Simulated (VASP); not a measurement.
Write an ASE script for VASP 6.6.1 that does the following.

```yaml
Task: band structure
Functional: revPBE
Dispersion: D3
Potentials_or_basis: VASP PAW PBE potentials, release 64 (Mo_sv, Ta_pv)
Cutoff: 520 eV
k_mesh: 10 × 10 × 1
Occupations: fermi-dirac, width 0.02 eV
Spin: no spin polarisation
Dipole_correction: yes
Further_INCAR_settings: ALGO = Normal; EDIFF = 1.00e-06; NBANDS = 40; ISYM = 0
```

The structure of Ta2Mo3 lies in Ta2Mo3.cif:

```cif
data_Ta2Mo3
_cell_length_a 2.83147524
_cell_length_b 2.83147524
_cell_length_c 23.91997793
_cell_angle_alpha 90.00000000
_cell_angle_beta 90.00000000
_cell_angle_gamma 110.70791169
_space_group_name_H-M_alt 'P1'
_space_group_name_Hall 'P 1'
_space_group_IT_number 1
loop_
_space_group_symop_operation_xyz
'x,y,z'
loop_
_atom_site_label
_atom_site_type_symbol
_atom_site_symmetry_multiplicity
_atom_site_Wyckoff_symbol
_atom_site_fract_x
_atom_site_fract_y
_atom_site_fract_z
_atom_site_occupancy
Mo1 Mo 1 a 0.0077720000 0.0085900000 0.3124380000 1
Mo2 Mo 1 a 0.0038370000 -0.0008370000 0.4995190000 1
Mo3 Mo 1 a 0.0022400000 0.0035910000 0.6866860000 1
Ta1 Ta 1 a 0.5026440000 0.5057640000 0.4062080000 1
Ta2 Ta 1 a 0.4979640000 0.5009580000 0.5930400000 1
```

The cell isn't the ideal one: the (0 0 1) slab of TaMo, cut from the database cell, not relaxed; atoms moved at random, drawn with an rms of 0.02 Å.

These files were run (other wordings do the same):

run.py

```python
from ase.calculators.vasp import Vasp
from ase.dft.bandgap import bandgap
from ase.io import read

atoms = read('Ta2Mo3.cif')
calc = Vasp(
    directory='calc',
    xc='revpbe',
    pp='PBE',
    setups='recommended',
    prec='Accurate',
    encut=520,
    ediff=1e-06,
    ismear=-1,
    sigma=0.02,
    lreal=False,
    lasph=True,
    nelm=80,
    algo='Normal',
    isif=2,
    lwave=False,
    lcharg=True,
    lmaxmix=4,
    ldipol=True,
    idipol=3,
    dipol=[0.5, 0.5, 0.5],
    ivdw=11,
    kpts=[10, 10, 1],
    gamma=True,
    nbands=40,
)
atoms.calc = calc

print('energy (eV):', atoms.get_potential_energy())
print('free energy (eV):', atoms.get_potential_energy(force_consistent=True))
efermi = calc.get_fermi_level()
print('Fermi level (eV):', efermi)
path = atoms.cell.bandpath(npoints=60, eps=1e-4)
print('path:', path.path)
calc.set(kpts=path.kpts, reciprocal=True, icharg=11, isym=0, lcharg=False)
calc.calculate(atoms)
print('gap on the path (eV):', bandgap(calc, efermi=efermi)[0])
print('direct gap on the path (eV):', bandgap(calc, efermi=efermi, direct=True)[0])
```

Potentials or basis: VASP PAW PBE potentials, release 64 (Mo_sv, Ta_pv).

Launch:

```console
$ python run.py
```

Results of the run:

```yaml
Band_gap_along_the_path: none (metal or under the smearing width)
Dispersion_energy_per_atom: -0.746 eV
```

Caveat: the log is that of the step along the path at fixed density, whose energy, stress, charges and moments have no meaning; spin-orbit coupling is left out, which moves the levels of the heavy elements.

Wall time 7.3 min on 1 thread of Intel(R) Xeon(R) 6975P-C (Granite Rapids) (shared host), peak memory 0.53 GiB.
